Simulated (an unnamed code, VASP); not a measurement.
## Cross-check of Al2ZnS4 (Fd-3m) between VASP and the unnamed code

One calculation is typed for both programs; each brings its own data sets. How far apart do they land? The cell is taken from a series of runs on this material, whose earlier steps may have relaxed, scaled, displaced or heated it; both programs get it as it stands.

Program: the unnamed code. Level of theory: plane waves, with VASP 6.6.1 beside it; PBEsol. Results are calculated unless marked as measured.

## (1) Set-up

It takes space group Fd-3m (No. 227, cubic). Conventional cell: a = 10.009 Å, b = 10.009 Å, c = 10.009 Å, α = 90.00°, β = 90.00°, γ = 90.00°. Nearest to Al lie 6 S at 2.41 Å. Nearest to Zn lie 4 S at 2.33 Å. Nearest to S lie 1 Zn at 2.33 Å and 3 Al at 2.41 Å. Farther neighbours and most contacts between anions are not listed.

## (2) VASP: relaxation of cell and atoms, PBEsol

The relaxed volume is the usual yardstick between codes: in a stiff, nearly cubic crystal its relative difference is about their pressure difference at one cell divided by the bulk modulus.

Lines of VASP's logs that name or quote its potential files are left out.

File INCAR:

```
SYSTEM = Al2ZnS4
PREC = Accurate
ENCUT = 500
EDIFF = 1E-07
NELM = 120
ISMEAR = 0
SIGMA = 0.01
LREAL = .FALSE.
ALGO = Normal
GGA = PS
NBANDS = 56
LORBIT = 11
LWAVE = .FALSE.
LCHARG = .FALSE.
ISIF = 3
IBRION = 2
NSW = 80
EDIFFG = -0.005
LASPH = .TRUE.
GGA_COMPAT = .FALSE.
NELMIN = 4
EFERMI = MIDGAP
KPAR = 4
```

File POSCAR:

```
Al2ZnS4
1.0
    0.0000000000      5.0043140000      5.0043140000
    5.0043140000      0.0000000000      5.0043140000
    5.0043140000      5.0043140000      0.0000000000
Al Zn S
4 2 8
Direct
    0.6250000000      0.6250000000      0.1250000000
    0.6250000000      0.1250000000      0.6250000000
    0.6250000000      0.6250000000      0.6250000000
    0.1250000000      0.6250000000      0.6250000000
    0.2500000000      0.2500000000      0.2500000000
    0.0000000000      0.0000000000      0.0000000000
    0.8468742169      0.3843752610      0.3843752610
    0.8656247390      0.8656247390      0.8656247390
    0.3843752610      0.3843752610      0.3843752610
    0.4031257831      0.8656247390      0.8656247390
    0.8656247390      0.4031257831      0.8656247390
    0.8656247390      0.8656247390      0.4031257831
    0.3843752610      0.8468742169      0.3843752610
    0.3843752610      0.3843752610      0.8468742169
```

File KPOINTS:

```
Automatic mesh
0
Gamma
5 5 5
0 0 0
```

Potentials, in the order of the species: Al, Zn and S (PBE family, release 64).

Started as:

```sh
$ mpirun -np 4 vasp_std
```

Numbers of over 12 decimals in the logs are rounded to 6 here.

The log of the run:

```text
[banner, memory and clock lines left out]
running    4 mpi-ranks, on    1 nodes
 distrk:  each k-point on    1 cores,    4 groups
 distr:  one band on    1 cores,    1 groups

 POSCAR found type information on POSCAR AlZnS
 POSCAR found :  3 types and      14 ions
|                                                                             |
|               ----> ADVICE to this user running VASP <----                  |
|                                                                             |
|     You enforced a specific xc type in the INCAR file but a different       |
|     [... a line on the potential file left out ...]
|     I HOPE YOU KNOW WHAT YOU ARE DOING!                                     |
|                                                                             |

 LDA part: xc-table for (Slater+PW92), standard interpolation
 POSCAR, INCAR and KPOINTS ok, starting setup
 FFT: planning ... GRIDC
 FFT: planning ... GRID_SOFT
 FFT: planning ... GRID
 WAVECAR not read
 entering main loop
       N       E                     dE             d eps       ncg     rms          rms(c)
DAV:   1     0.594812147212E+03    0.59481E+03   -0.34439E+04  1120   0.141E+03
DAV:   2     0.160554773966E+02   -0.57876E+03   -0.54226E+03  1200   0.326E+02
DAV:   3    -0.685814076513E+02   -0.84637E+02   -0.83112E+02  1296   0.126E+02
DAV:   4    -0.722550761408E+02   -0.36737E+01   -0.36494E+01  1408   0.284E+01
DAV:   5    -0.723476765695E+02   -0.92600E-01   -0.92489E-01  1400   0.463E+00    0.171E+01
DAV:   6    -0.695291951688E+02    0.28185E+01   -0.55637E+00  1712   0.601E+01    0.122E+01
DAV:   7    -0.695244402519E+02    0.47549E-02   -0.66073E+00  1296   0.933E+00    0.613E+00
DAV:   8    -0.694732321249E+02    0.51208E-01   -0.24667E-01  1416   0.260E+00    0.266E+00
DAV:   9    -0.694663906115E+02    0.68415E-02   -0.50681E-02  1624   0.179E+00    0.463E-01
DAV:  10    -0.694665936973E+02   -0.20309E-03   -0.37021E-03  1584   0.493E-01    0.205E-01
DAV:  11    -0.694668965308E+02   -0.30283E-03   -0.12059E-03  1304   0.194E-01    0.611E-02
DAV:  12    -0.694669232953E+02   -0.26765E-04   -0.70098E-05  1376   0.779E-02    0.566E-02
DAV:  13    -0.694669327263E+02   -0.94309E-05   -0.28433E-05  1368   0.341E-02    0.141E-02
DAV:  14    -0.694669323646E+02    0.36168E-06   -0.50769E-06  1512   0.261E-02    0.840E-03
DAV:  15    -0.694669324841E+02   -0.11950E-06   -0.99725E-07  1328   0.425E-03    0.429E-03
DAV:  16    -0.694669323944E+02    0.89713E-07   -0.42505E-08   792   0.102E-03
   1 F= -.69466932E+02 E0= -.69466932E+02  d E =-.694669E+02
[...]
2 F= -.69472501E+02 E0= -.69472501E+02  d E =-.556893E-02
[...]
3 F= -.69473655E+02 E0= -.69473655E+02  d E =-.672249E-02
 curvature:  -0.35 expect dE=-0.412E-03 dE for cont linesearch -0.358E-06
 trial: gam= 0.06956 g(F)=  0.111E-02 g(S)=  0.657E-04 ort =-0.139E-03 (trialstep = 0.942E+00)
 search vector abs. value=  0.125E-02
 bond charge predicted
       N       E                     dE             d eps       ncg     rms          rms(c)
DAV:   1    -0.694739621332E+02   -0.30717E-03   -0.54786E-02  1168   0.764E-01    0.149E-01
DAV:   2    -0.694742942690E+02   -0.33214E-03   -0.40975E-03  1344   0.255E-01    0.602E-02
DAV:   3    -0.694742775052E+02    0.16764E-04   -0.72702E-05  1352   0.467E-02    0.431E-02
DAV:   4    -0.694742728678E+02    0.46374E-05   -0.35461E-05  1576   0.386E-02    0.176E-02
DAV:   5    -0.694742733880E+02   -0.52019E-06   -0.60453E-06  1456   0.158E-02    0.779E-03
DAV:   6    -0.694742735085E+02   -0.12043E-06   -0.17886E-07   968   0.287E-03    0.433E-03
DAV:   7    -0.694742734910E+02    0.17468E-07   -0.15831E-07   872   0.247E-03
   4 F= -.69474273E+02 E0= -.69474273E+02  d E =-.618607E-03
 trial-energy change:   -0.000619  1 .order   -0.000600   -0.001099   -0.000102
 step:   1.0270(harm=  1.0374)  dis= 0.00163  next Energy=   -69.474278 (dE=-0.623E-03)
 reached required accuracy - stopping structural energy minimisation
```

Parts of OUTCAR (step 2):

```text
ion  position               nearest neighbor table
   1  0.625  0.625  0.125-   7 2.41  10 2.41  11 2.41  13 2.41   9 2.41   8 2.41
   2  0.625  0.125  0.625-   7 2.41  10 2.41  12 2.41  14 2.41   9 2.41   8 2.41
   3  0.625  0.625  0.625-   7 2.41  10 2.41  11 2.41  13 2.41  12 2.41  14 2.41
   4  0.125  0.625  0.625-  11 2.41  12 2.41  13 2.41  14 2.41   8 2.41   9 2.41
   5  0.250  0.250  0.250-   9 2.33   7 2.33  13 2.33  14 2.33
   6  0.000  0.000  0.000-   8 2.33  10 2.33  11 2.33  12 2.33
   7  0.847  0.384  0.384-   5 2.33   2 2.41   1 2.41   3 2.41
   8  0.866  0.866  0.866-   6 2.33   2 2.41   4 2.41   1 2.41
   9  0.384  0.384  0.384-   5 2.33   2 2.41   4 2.41   1 2.41
  10  0.403  0.866  0.866-   6 2.33   2 2.41   1 2.41   3 2.41
  11  0.866  0.403  0.866-   6 2.33   4 2.41   1 2.41   3 2.41
  12  0.866  0.866  0.403-   6 2.33   4 2.41   2 2.41   3 2.41
  13  0.384  0.847  0.384-   5 2.33   4 2.41   1 2.41   3 2.41
  14  0.384  0.384  0.847-   5 2.33   4 2.41   2 2.41   3 2.41

  LATTYP: Found a face centered cubic cell.
 ALAT       =    10.0086280000

 Subroutine GETGRP returns: Found 48 space group operations
 (whereof 24 operations were pure point group operations)

The static configuration has the point symmetry T_d .
 The point group associated with its full space group is O_h .

 Found     10 irreducible k-points:

   k-points           NKPTS =     10   k-points in BZ     NKDIM =     10   number of bands    NBANDS=     56

   dimension x,y,z NGX =    54 NGY =   54 NGZ =   54
   dimension x,y,z NGXF=   108 NGYF=  108 NGZF=  108

   ENCUT  =  500.0 eV  36.75 Ry    6.06 a.u.  12.90 12.90 12.90*2*pi/ulx,y,z

   NELECT =      84.0000    total number of electrons

 k-points in reciprocal lattice and weights: Automatic mesh
   0.00000000  0.00000000  0.00000000       0.008
   0.20000000  0.00000000  0.00000000       0.064
   0.40000000  0.00000000  0.00000000       0.064
   0.20000000  0.20000000  0.00000000       0.048
   0.40000000  0.20000000  0.00000000       0.192
  -0.40000000  0.20000000  0.00000000       0.192
  -0.20000000  0.20000000  0.00000000       0.096
   0.40000000  0.40000000  0.00000000       0.048
  -0.40000000  0.40000000  0.00000000       0.096
  -0.40000000  0.40000000  0.20000000       0.192

 average (electrostatic) potential at core
       1 -74.9275       2 -74.9275       3 -74.9275       4 -74.9275       5 -33.7000
       6 -33.7000       7 -85.9096       8 -85.9096       9 -85.9096      10 -85.9096
      11 -85.9096      12 -85.9096      13 -85.9096      14 -85.9096

 E-fermi :   5.6591

 k-point     1 :       0.0000    0.0000    0.0000
  band No.  band energies     occupation
    ...
     38       4.0378      2.00000
     39       4.0378      2.00000
     40       4.4469      2.00000
     41       4.4469      2.00000
     42       4.4469      2.00000
     43       6.8491      0.00000
     44       6.8491      0.00000
     45       6.8491      0.00000
     46       6.9485      0.00000
     47       7.4047      0.00000
    ...

 k-point     2 :       0.2000    0.0000    0.0000
  band No.  band energies     occupation
    ...
     38       3.9061      2.00000
     39       3.9263      2.00000
     40       3.9263      2.00000
     41       4.3998      2.00000
     42       4.3998      2.00000
     43       7.0585      0.00000
     44       7.2626      0.00000
     45       7.2626      0.00000
     46       7.7042      0.00000
     47       7.9510      0.00000
    ...

 k-point     3 :       0.4000    0.0000    0.0000
  band No.  band energies     occupation
    ...
     38       3.6618      2.00000
     39       4.0435      2.00000
     40       4.0435      2.00000
     41       4.2456      2.00000
     42       4.2456      2.00000
     43       7.5525      0.00000
     44       8.0259      0.00000
     45       8.0259      0.00000
     46       8.1925      0.00000
     47       8.8476      0.00000
    ...

  Total        0.0090976      0.0090976      0.0090976      0.0000000     -0.0000000      0.0000000
  in kB        0.0587271      0.0587271      0.0587271      0.0000000     -0.0000000      0.0000000
  external PRESSURE =       0.0587271 kB  Pullay stress =       0.0000000 kB

  energy-cutoff  :      500.00
  volume of cell :      248.20
      direct lattice vectors                 reciprocal lattice vectors
    -0.000000000  4.987967510  4.987967510    -0.100241230  0.100241230  0.100241230
     4.987967510 -0.000000000  4.987967510     0.100241230 -0.100241230  0.100241230
     4.987967510  4.987967510  0.000000000     0.100241230  0.100241230 -0.100241230

 POSITION                                       TOTAL-FORCE (eV/Angst)
 -----------------------------------------------------------------------------------
      3.74098      3.74098      6.23496        -0.000000     -0.000000     -0.000000
      3.74098      6.23496      3.74098        -0.000000     -0.000000     -0.000000
      6.23496      6.23496      6.23496        -0.000000     -0.000000     -0.000000
      6.23496      3.74098      3.74098        -0.000000     -0.000000     -0.000000
      2.49398      2.49398      2.49398        -0.000000     -0.000000     -0.000000
      0.00000      0.00000      0.00000        -0.000000     -0.000000     -0.000000
      3.83211      6.14382      6.14382        -0.002868      0.002868      0.002868
      8.63781      8.63781      8.63781         0.002868      0.002868      0.002868
      3.83211      3.83211      3.83211        -0.002868     -0.002868     -0.002868
      8.63781      6.32609      6.32609         0.002868     -0.002868     -0.002868
      6.32609      8.63781      6.32609        -0.002868      0.002868     -0.002868
      6.32609      6.32609      8.63781        -0.002868     -0.002868      0.002868
      6.14382      3.83211      6.14382         0.002868     -0.002868      0.002868
      6.14382      6.14382      3.83211         0.002868      0.002868     -0.002868
 -----------------------------------------------------------------------------------
    total drift:                               -0.000000     -0.000000     -0.000000

  FREE ENERGIE OF THE ION-ELECTRON SYSTEM (eV)
  ---------------------------------------------------
  free  energy   TOTEN  =       -69.4742734910 eV

  energy  without entropy=      -69.4742734910  energy(sigma->0) =      -69.47427349

 reached required accuracy - stopping structural energy minimisation

 total charge
# of ion       s       p       d       tot
------------------------------------------
    1        0.335   0.346   0.000   0.680
    2        0.335   0.346   0.000   0.680
    3        0.335   0.346   0.000   0.680
    4        0.335   0.346   0.000   0.680
    5        0.527   0.494   9.797  10.819
    6        0.527   0.494   9.797  10.819
    7        1.316   2.454   0.000   3.770
    8        1.316   2.454   0.000   3.770
    9        1.316   2.454   0.000   3.770
   10        1.316   2.454   0.000   3.770
   11        1.316   2.454   0.000   3.770
   12        1.316   2.454   0.000   3.770
   13        1.316   2.454   0.000   3.770
   14        1.316   2.454   0.000   3.770
--------------------------------------------------
tot         12.921  22.004  19.594  54.519

[... 3 further parts left out ...]
```

The run keeps the 48 symmetry operations of its start, so it cannot find a distortion of lower symmetry.

[end of part 1 of 2]

[Lines on the potential files, build, host, timing and source positions are cut from VASP's logs without a mark.]

[Logs are printed without paths, hosts, clocks, repeated set-up lines and the standing remarks that a program may print on its own settings, such as how far it seeks lower states.]

[Hosts, paths, dates, database ids (printed as entryN), source tags and the programs' standing remarks are cut or masked in the printed files.]

[VASP runs that did not converge can be left out without a line of their own.]
